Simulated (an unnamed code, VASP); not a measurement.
# PrBi in two plane-wave programs, part 2 of 2

One calculation is typed for both programs; each brings its own data sets and cutoff. How far apart do they land? The cell is taken from a series of VASP runs on this material, whose earlier steps may have relaxed, scaled or displaced it; both programs get it as it stands.

VASP 6.6.1 and the unnamed code.

So far: The structure; VASP: relaxation of cell and atoms, PBEsol with D3(BJ).

In doubt: a part-filled 4f shell, where there is one, can sit in one of many states, so energies may not be the lowest and differences between runs may mislead; derivatives with an open 4f shell can jump between states, which bears on forces and vibrations.

## (3) the unnamed code: relaxation of cell and atoms, PBEsol with D3(BJ)

Level of this step: the unnamed code beside VASP: Kohn-Sham DFT, plane waves, PBEsol with D3(BJ) (unnamed code).

The unnamed code runs on its default PAW (the set named soft_2) files.

The same cell, functional, mesh and smearing now go to the unnamed code, which takes its cutoff from its data sets.

Input file input.yaml:

```yaml
crystal:
  lattice:
    - [0.0, 3.1551138831, 3.1551138831]
    - [3.1551138831, 0.0, 3.1551138831]
    - [3.1551138831, 3.1551138831, 0.0]
  atoms:
    - { symbol: Bi, position: [0.5, 0.5, 0.5] }
    - { symbol: Pr, position: [0.0, 0.0, 0.0], spin: 2.0 }
hamiltonian:
  xc: pbesol
  pseudopotentials: { kind: paw }
  dispersion: d3bj
magnetization:
  spin_polarized: true
kpoints:
  mp_grid: { grid: [12, 12, 12] }
scf:
  occupations: { method: methfessel_paxton, width: 0.15 }
relax:
  f_tol: 0.01
  max_steps: 60
  cell: { stress_tol: 0.05 }
output:
  forces: true
  stress: true
```

Launch:

```
$ dft run input.yaml --threads 4 --pin off --max-ram 9216MiB --backend cpu --events-out ev --progress --plain --runs-dir out
```

Numbers of over 12 decimals in the logs are rounded to 6 here.

What it wrote:

```text
Warning: where an SCF of this run starts from atoms to list the orders of its open shells, Pr (site 1, from 0) starts with 2.02 μB on its 4f shell, in the place of the 2.00 μB that the deck gives it: an open f shell starts with all that it can hold by Hund's first rule. To start from spheres of the given moment, type scf.initial_density.shell_occupations: []
band count auto-derived: 23 (N_el = 28.0; filled up to band 14; 19 by the electrons, moments and atoms)
Engine: dft, aarch64-unknown-linux-gnu
Pseudopotentials: kind: paw
Pseudopotential: Bi, paw, valence charge 15, recommended cutoff 420 eV (normal), Bi.paw
Pseudopotential: Pr, paw, valence charge 13, recommended cutoff 420 eV (normal), Pr.paw
Functional definition: PBEsol
  exchange = pbesol_x
  correlation = pbesol_c
Crystal: 2 atoms, lattice volume = 62.817 Å³
Basis set: ecut = 420 eV, 1243 PW (Γ), exchange–correlation on 60×60×60 points (8 copies of the dense FFT grid, shifted against one another)
Bands: 23, of which v1, the nominal top of the filled ones, is band 14 counted from 1 (13 counted from 0)
Symmetry: 48 space group operations
Space group: Fm-3m (ITA 225), of the structure as read, at distance tolerance 4.0e-5 Å
Magnetic group: BNS 225.116 (UNI 1618), of the structure as read, at distance tolerance 4.0e-5 Å
k-points: 72 of 1728
Non-local potential: Bi, projectors of the file, l = 0: 2, l = 1: 2, l = 2: 2, l = 3: 2
Non-local potential: Pr, projectors of the file, l = 0: 3, l = 1: 2, l = 2: 2, l = 3: 3
PAW form: soft (Blöchl's): semilocal exchange-correlation on the pseudo side does not see the compensation charge
PAW frozen core: Bi, regenerated for the run's functional, and the local potential with it (the file was generated under x = pbe(κ = 0.804, μ = 0.219515), c = pbe(β = 0.066725))
PAW frozen core: Pr, regenerated for the run's functional, and the local potential with it (the file was generated under x = pbe(κ = 0.804, μ = 0.219515), c = pbe(β = 0.066725))
PAW one-centre angular grid: Bi, 590 points (default); XC on 64 Gauss nodes
PAW one-centre angular grid: Pr, 590 points (default); XC on 64 Gauss nodes
Initial density: superposition of atomic densities (chi_scale 0.1, normalization cell, long waves kept (reshape's long-wave potential 0.00 eV rms))
Starting moments: Σ|m| = 2 μB on 1 of 2 sites
Initial wavefunctions: pseudopotential atomic-orbital guess
Functional: x = pbesol(κ = 0.804, μ = 0.123457), c = pbesol(β = 0.046)
SCF iter   1: F=—  HF=-19086.292411 eV  |F-HF|=—  |Δ(HF+E_count)|=         —  Δρ=3.64e-2 (↑3.64e-2 ↓3.19e-2)  dr2=2.25e0  dr2_m=4.24e-1  M=2.052 μB ∫|m|=2.154 μB  β_m=0.30  ethr=3.10e-3  ⟨swp⟩=5.2  Hψ=13439  notcnv=0
Mixer restart at iter 1: flushing history
preconditioner: auto → Kerker (q_TF=auto, 2.385 Å⁻¹)  [metal: Δε(μ)=0.002 eV  Ē_g=14.809 eV  σ=0.150 eV  W_gap=0.01  n_scr=14 (ndim 8)  ℏωp=23.9 eV  f_vac=0.000  D(μ)=17.14/eV (n_scr^D=338)]
spin=Collinear: Kerker preconditioning applied to the charge; magnetization (m = ρ↑ − ρ↓) channel mixes plain (no charge-response kernel on spin).
SCF iter   2: F=—  HF=-19086.193924 eV  |F-HF|=—  |Δ(HF+E_count)|=   9.85e-2  Δρ=2.47e-2 (↑2.47e-2 ↓2.19e-2)  dr2=1.06e0  dr2_m=1.96e-1  M=2.028 μB ∫|m|=2.148 μB  β_m=0.59  ethr=3.10e-3  ⟨swp⟩=2.5  Hψ=6319  notcnv=0  defer=193
SCF iter   3: F=—  HF=-19086.148298 eV  |F-HF|=—  |Δ(HF+E_count)|=   4.56e-2  Δρ=7.04e-3 (↑7.04e-3 ↓3.20e-3)  dr2=4.90e-2  dr2_m=6.67e-3  M=2.008 μB ∫|m|=2.169 μB  β_m=0.79  ethr=3.10e-3  ⟨swp⟩=2.7  Hψ=6929  notcnv=0  defer=197
SCF iter   4: F=—  HF=-19086.176595 eV  |F-HF|=—  |Δ(HF+E_count)|=   2.83e-2  Δρ=4.12e-3 (↑4.12e-3 ↓1.13e-3)  dr2=4.87e-3  dr2_m=2.38e-3  M=2.004 μB ∫|m|=2.173 μB  β_m=0.90  ethr=1.75e-4  ⟨swp⟩=2.2  Hψ=6784  notcnv=0  defer=195
SCF iter   5: F=—  HF=-19086.184315 eV  |F-HF|=—  |Δ(HF+E_count)|=   7.72e-3  Δρ=1.27e-3 (↑1.27e-3 ↓4.85e-4)  dr2=9.34e-4  dr2_m=2.24e-4  M=2.007 μB ∫|m|=2.168 μB  β_m=0.80  ethr=1.74e-5  ⟨swp⟩=2.0  Hψ=6078  notcnv=0  defer=196
SCF iter   6: F=—  HF=-19087.001961 eV  |F-HF|=—  |Δ(HF+E_count)|=         —  Δρ=2.74e-2 (↑2.74e-2 ↓4.84e-4)  dr2=5.86e-2  dr2_m=1.09e-1  M=2.004 μB ∫|m|=2.159 μB  β_m=1.00  ethr=3.34e-6  ⟨swp⟩=2.1  Hψ=5173  notcnv=0  defer=196
Mixer restart at iter 6: flushing history
SCF iter   7: F=—  HF=-19086.174431 eV  |F-HF|=—  |Δ(HF+E_count)|=   8.28e-1  Δρ=2.20e-3 (↑2.20e-3 ↓6.49e-4)  dr2=1.74e-3  dr2_m=5.96e-4  M=2.007 μB ∫|m|=2.171 μB  β_m=0.80  ethr=1.79e-4  ⟨swp⟩=2.0  Hψ=6402  notcnv=0  defer=196
SCF iter   8: F=—  HF=-19086.174530 eV  |F-HF|=—  |Δ(HF+E_count)|=   9.89e-5  Δρ=6.36e-4 (↑6.36e-4 ↓2.51e-4)  dr2=2.35e-4  dr2_m=3.52e-5  M=2.004 μB ∫|m|=2.167 μB  β_m=0.74  ethr=6.21e-6  ⟨swp⟩=2.0  Hψ=6567  notcnv=0  defer=196
SCF iter   9: F=—  HF=-19086.174531 eV  |F-HF|=—  |Δ(HF+E_count)|=         —  Δρ=2.35e-4 (↑2.35e-4 ↓1.16e-4)  dr2=2.26e-5  dr2_m=3.69e-6  M=2.004 μB ∫|m|=2.168 μB  ethr=8.40e-7  ⟨swp⟩=2.0  Hψ=5850  notcnv=0  defer=195
Mixer restart at iter 9: flushing history
SCF iter  10: F=—  HF=-19086.187628 eV  |F-HF|=—  |Δ(HF+E_count)|=         —  Δρ=2.65e-4 (↑2.65e-4 ↓1.75e-4)  dr2=1.58e-4  dr2_m=4.20e-6  M=2.006 μB ∫|m|=2.167 μB  β_m=0.74  ethr=3.34e-6  ⟨swp⟩=5.1  Hψ=9837  notcnv=0  defer=160
SCF iter  11: F=—  HF=-19086.187674 eV  |F-HF|=—  |Δ(HF+E_count)|=   4.63e-5  Δρ=1.48e-4 (↑1.48e-4 ↓9.89e-5)  dr2=4.76e-5  dr2_m=1.22e-6  M=2.006 μB ∫|m|=2.166 μB  β_m=0.87  ethr=5.64e-7  ⟨swp⟩=1.6  Hψ=5368  notcnv=0  defer=159
SCF iter  12: F=—  HF=-19086.187701 eV  |F-HF|=—  |Δ(HF+E_count)|=   2.75e-5  Δρ=6.63e-5 (↑6.63e-5 ↓3.03e-5)  dr2=6.57e-6  dr2_m=3.64e-7  M=2.005 μB ∫|m|=2.165 μB  β_m=0.92  ethr=1.70e-7  ⟨swp⟩=2.0  Hψ=5380  notcnv=0  defer=159
SCF iter  13: F=—  HF=-19086.140158 eV  |F-HF|=—  |Δ(HF+E_count)|=         —  Δρ=6.74e-4 (↑6.74e-4 ↓1.84e-5)  dr2=7.39e-5  dr2_m=6.62e-5  M=2.004 μB ∫|m|=2.171 μB  β_m=0.92  ethr=2.35e-8  ⟨swp⟩=2.0  Hψ=5555  notcnv=0  defer=159
Mixer restart at iter 13: flushing history
iteration 13: the input's own smearing fills from here on; a Gaussian of 0.15 eV has filled iterations ahead of it
SCF iter  14: F=—  HF=-19086.140457 eV  |F-HF|=—  |Δ(HF+E_count)|=   2.99e-4  S|Δr|=    0.00e0  Δρ=4.94e-4 (↑4.94e-4 ↓6.67e-5)  dr2=2.05e-4  dr2_m=2.72e-5  M=2.006 μB ∫|m|=2.175 μB  β_m=0.93  ethr=2.35e-8  ⟨swp⟩=2.0  Hψ=5432  notcnv=0  defer=159
SCF iter  15: F=—  HF=-19086.140568 eV  |F-HF|=—  |Δ(HF+E_count)|=   1.10e-4  S|Δr|=    0.00e0  Δρ=1.06e-3 (↑1.06e-3 ↓1.05e-4)  dr2=9.16e-4  dr2_m=1.34e-4  M=2.003 μB ∫|m|=2.168 μB  β_m=0.61  ethr=2.35e-8  ⟨swp⟩=3.0  Hψ=6560  notcnv=0  defer=159  recentre
SCF iter  16: F=—  HF=-19086.140433 eV  |F-HF|=—  |Δ(HF+E_count)|=   1.35e-4  S|Δr|=    0.00e0  Δρ=2.53e-5 (↑2.53e-5 ↓1.13e-5)  dr2=5.33e-7  dr2_m=8.62e-8  M=2.005 μB ∫|m|=2.173 μB  β_m=0.80  ethr=2.35e-8  ⟨swp⟩=3.0  Hψ=6067  notcnv=0  defer=159
SCF iter  17: F=-19086.140434 eV  HF=-19086.140434 eV  |F-HF|=3.88e-8  |Δ(HF+E_count)|=   3.22e-7  S|Δr|=    0.00e0  Δρ=7.37e-6 (↑7.37e-6 ↓1.42e-6)  dr2=5.08e-8  dr2_m=6.48e-9  M=2.005 μB ∫|m|=2.174 μB  ethr=3.57e-10  ⟨swp⟩=3.0  Hψ=11969  notcnv=0
SCF 1 converged in 17 iterations: F = -19086.140434 eV  dr2 = 5.08e-8
  greatest PAW one-centre occupation: 0.987 electrons in one spin orbital (limit 2), on the Pr atom at site 1 (counted from 0), in its partial waves of l = 0
relax step   1: F+E_penalty+E_count = -19086.14043360 eV  Δ(F+E_penalty+E_count) = +0.000e0 eV  max|allowed force component| = 2.167e-28 eV/Å  Δτ_max = 0.0000 Å  P = +0.187 GPa  Ω = 62.817 Å³  (17 SCF iters, dr2 threshold 1.00e-7 eV, accepted)
[...]
relax step   2: F+E_penalty+E_count = -19086.14042161 eV  Δ(F+E_penalty+E_count) = +1.200e-5 eV  max|allowed force component| = 3.103e-29 eV/Å  Δτ_max = 0.0000 Å  P = -0.112 GPa  Ω = 63.160 Å³  energy of the carried Pulay correction = -9.165e-5 eV  (5 SCF iters, dr2 threshold 8.75e-8 eV, accepted)
[...]
relax step   3: F+E_penalty+E_count = -19086.14050147 eV  Δ(F+E_penalty+E_count) = -7.986e-5 eV  max|allowed force component| = 1.321e-29 eV/Å  Δτ_max = 0.0000 Å  P = -0.000 GPa  Ω = 63.031 Å³  energy of the carried Pulay correction = -5.721e-5 eV  (5 SCF iters, dr2 threshold 3.16e-8 eV, accepted)
[...]
relax step   4: F+E_penalty+E_count = -19086.14055909 eV  Δ(F+E_penalty+E_count) = -5.762e-5 eV  max|allowed force component| = 1.519e-29 eV/Å  Δτ_max = 0.0000 Å  P = +0.000 GPa  Ω = 63.031 Å³  stress off target by 4.03e-4 GPa  SCF on the basis re-selected at this cell (its energy is not comparable with the rows above)  (6 SCF iters)
basis re-selected at this cell: Δ(F+E_penalty+E_count) = -5.762e-5 eV, ΔP = +0.000 GPa vs the last step (what re-selecting the basis moved, of the pressure what is left beyond the Pulay correction that the steps carried, after the strain that the cell walked since its last selection, with what the two solves' SCF thresholds leave and, on support functions, any second-order correction that the steps lacked; it is no m [...]
SCF converged after 6 iterations
Stability not checked: this state was not tested for a lower state beside it, because cold or Methfessel-Paxton smearing, or corrected tetrahedra, fill the levels in a way that the test cannot read (fill_not_monotonic; see scf.lower_state_search)
Magnetization: 2.0059 μB (15.0030 up, 12.9970 down)
Absolute magnetization: 2.1762 μB (∫|ρ↑−ρ↓|, with the PAW one-centre terms)
Spin contamination: 0.0368 ħ² per cell (⟨S²⟩ above its minimum at these occupations)
Per-site moments (μB) at R_I (Å): [(-0.067939, 1.302963), (2.012779, 1.302963)]
Free energy (F): -19086.140559 eV
Harris-Foulkes:  -19086.140559 eV  (|F-HF|=3.64e-12)
Internal energy: -19086.126685 eV  (E = F + TS)
E sigma→0 (E₀):  -19086.137091 eV
Entropy (-TS):   -0.013874 eV (-6.937 meV/atom)
Fermi energy:    11.723803 eV
--- Per-component energies (eV) ---
  E_band       = -95.257757
  E_kinetic    = 649.655327
  E_local      = -2073.765469  (includes V_loc(G=0)·N_el)
  E_nonlocal   = 624.964588
  E_hartree    = 692.206297
  E_xc         = -372.506966
  E_vxc        = -389.474939  (∫ρ·V_xc dr)
  E_paw        = -16062.905419  (= ΣΔE_a)
  E_vpaw       = -291.049475  (= ΣTr[D̂ρ^β])
  E_aug_tail   = -0.000471  (compensation charges beyond the density's cutoff)
  E_ewald      = -2543.122308
  E_disp       = -1.037502  (pairwise vdW)
  E_core_change = 0.385238  (= ΣΔE_core)
  E_smearing   = -0.013874  (= −TS)
  E_closure    = 0.000000  (closes the sum)
  Σ components = -19086.140559   (vs F -19086.140559, Δ=0.00e0)
--- Forces (eV/Å), atoms counted from 1 ---
  atom   1  Bi     0.00000000    -0.00000000     0.00000000
  atom   2  Pr    -0.00000000     0.00000000    -0.00000000
  max |Σ_I F_I| component: 2.85e-29 eV/Å
--- Stress (GPa, compression-positive) ---
        0.000403      -0.000000      -0.000000
       -0.000000       0.000403      -0.000000
       -0.000000       0.000000       0.000403
  P = ⅓ Tr σ = 0.0004 GPa (0.004 kbar)
--- Relaxed structure (3 steps of the walk, 3 accepted, 1 SCFs on fresh bases) ---
  F+E_penalty+E_count = -19086.14055909 eV   max|allowed force component| = 1.519e-29 eV/Å   (the final SCF, on the basis selected at the relaxed cell)
  cell:  # Å, volume = 63.0310 Å³
    - [0, 3.158698, 3.158698]
    - [3.158698, 0, 3.158698]
    - [3.158698, 3.158698, 0]
  atoms:
    - { symbol: Bi, position: [0.5, 0.5, 0.5] }
    - { symbol: Pr, position: [0, 0, 0] }
```

Wall time 11 s (4 threads of Arm Neoverse V2, shared host); peak memory 0.52 GiB; 39 s of CPU time.

## (4) Side by side

Known differences besides the potentials themselves: both relaxations stop at a tolerance, which leaves soft axes loose, and VASP keeps its plane-wave basis; the cutoff is 420 eV in the unnamed code and 450 eV in VASP; the unnamed code makes its cores anew for this functional, VASP keeps those of its PBE data sets; VASP leaves aspherical gradient terms in its spheres out (LASPH is not set), the unnamed code keeps them; the unnamed code adds a Pulay correction to the stress that steers its cell, VASP none; site moments are counted in spheres of each program's own size. Total energies have different zeros and are not compared.

The two programs side by side:

| quantity | unnamed code | VASP | difference |
| --- | --- | --- | --- |
| volume (Å³) | 63.03 | 62.82 | +0.34 % |
| edge a after relaxation, in the typed setting (Å) | 4.467 | 4.462 | +0.11 % |
| total moment (μB) | 2.01 | 2.00 | +0.01 |
| moment on Pr2 (μB) | 2.01 | 1.91 | +0.11 |
| moment on Bi1 (μB) | -0.07 | -0.07 | 0.00 |

The walks stopped with 0.00 GPa left in the unnamed code and -0.01 GPa in VASP; each walk ends within a tolerance, so the volume difference is uncertain by about these residues over the bulk modulus, most in soft cells.

## (5) What came out

```yaml
difference_in_volume_relaxation_of_cell_and_atoms_pbesol_with_d3_bj: 0.34 %
```

In words: The difference in volume is 0.34 % (relaxation of cell and atoms, PBEsol with D3(BJ)), within the 1.2 % picked in this series as the mark of a large difference, as far as the stopping tolerances let one tell. Such differences can come from data sets, numerical settings and the points named under the comparisons, not from the functional's error against experiment.

[Lines on the potential files, build, host, timing and source positions are cut from VASP's logs without a mark.]

[Logs are printed without paths, hosts, clocks, repeated set-up lines and the standing remarks that a program may print on its own settings, such as how far it seeks lower states.]

[Hosts, paths, dates, database ids (printed as entryN), source tags and the programs' standing remarks are cut or masked in the printed files.]
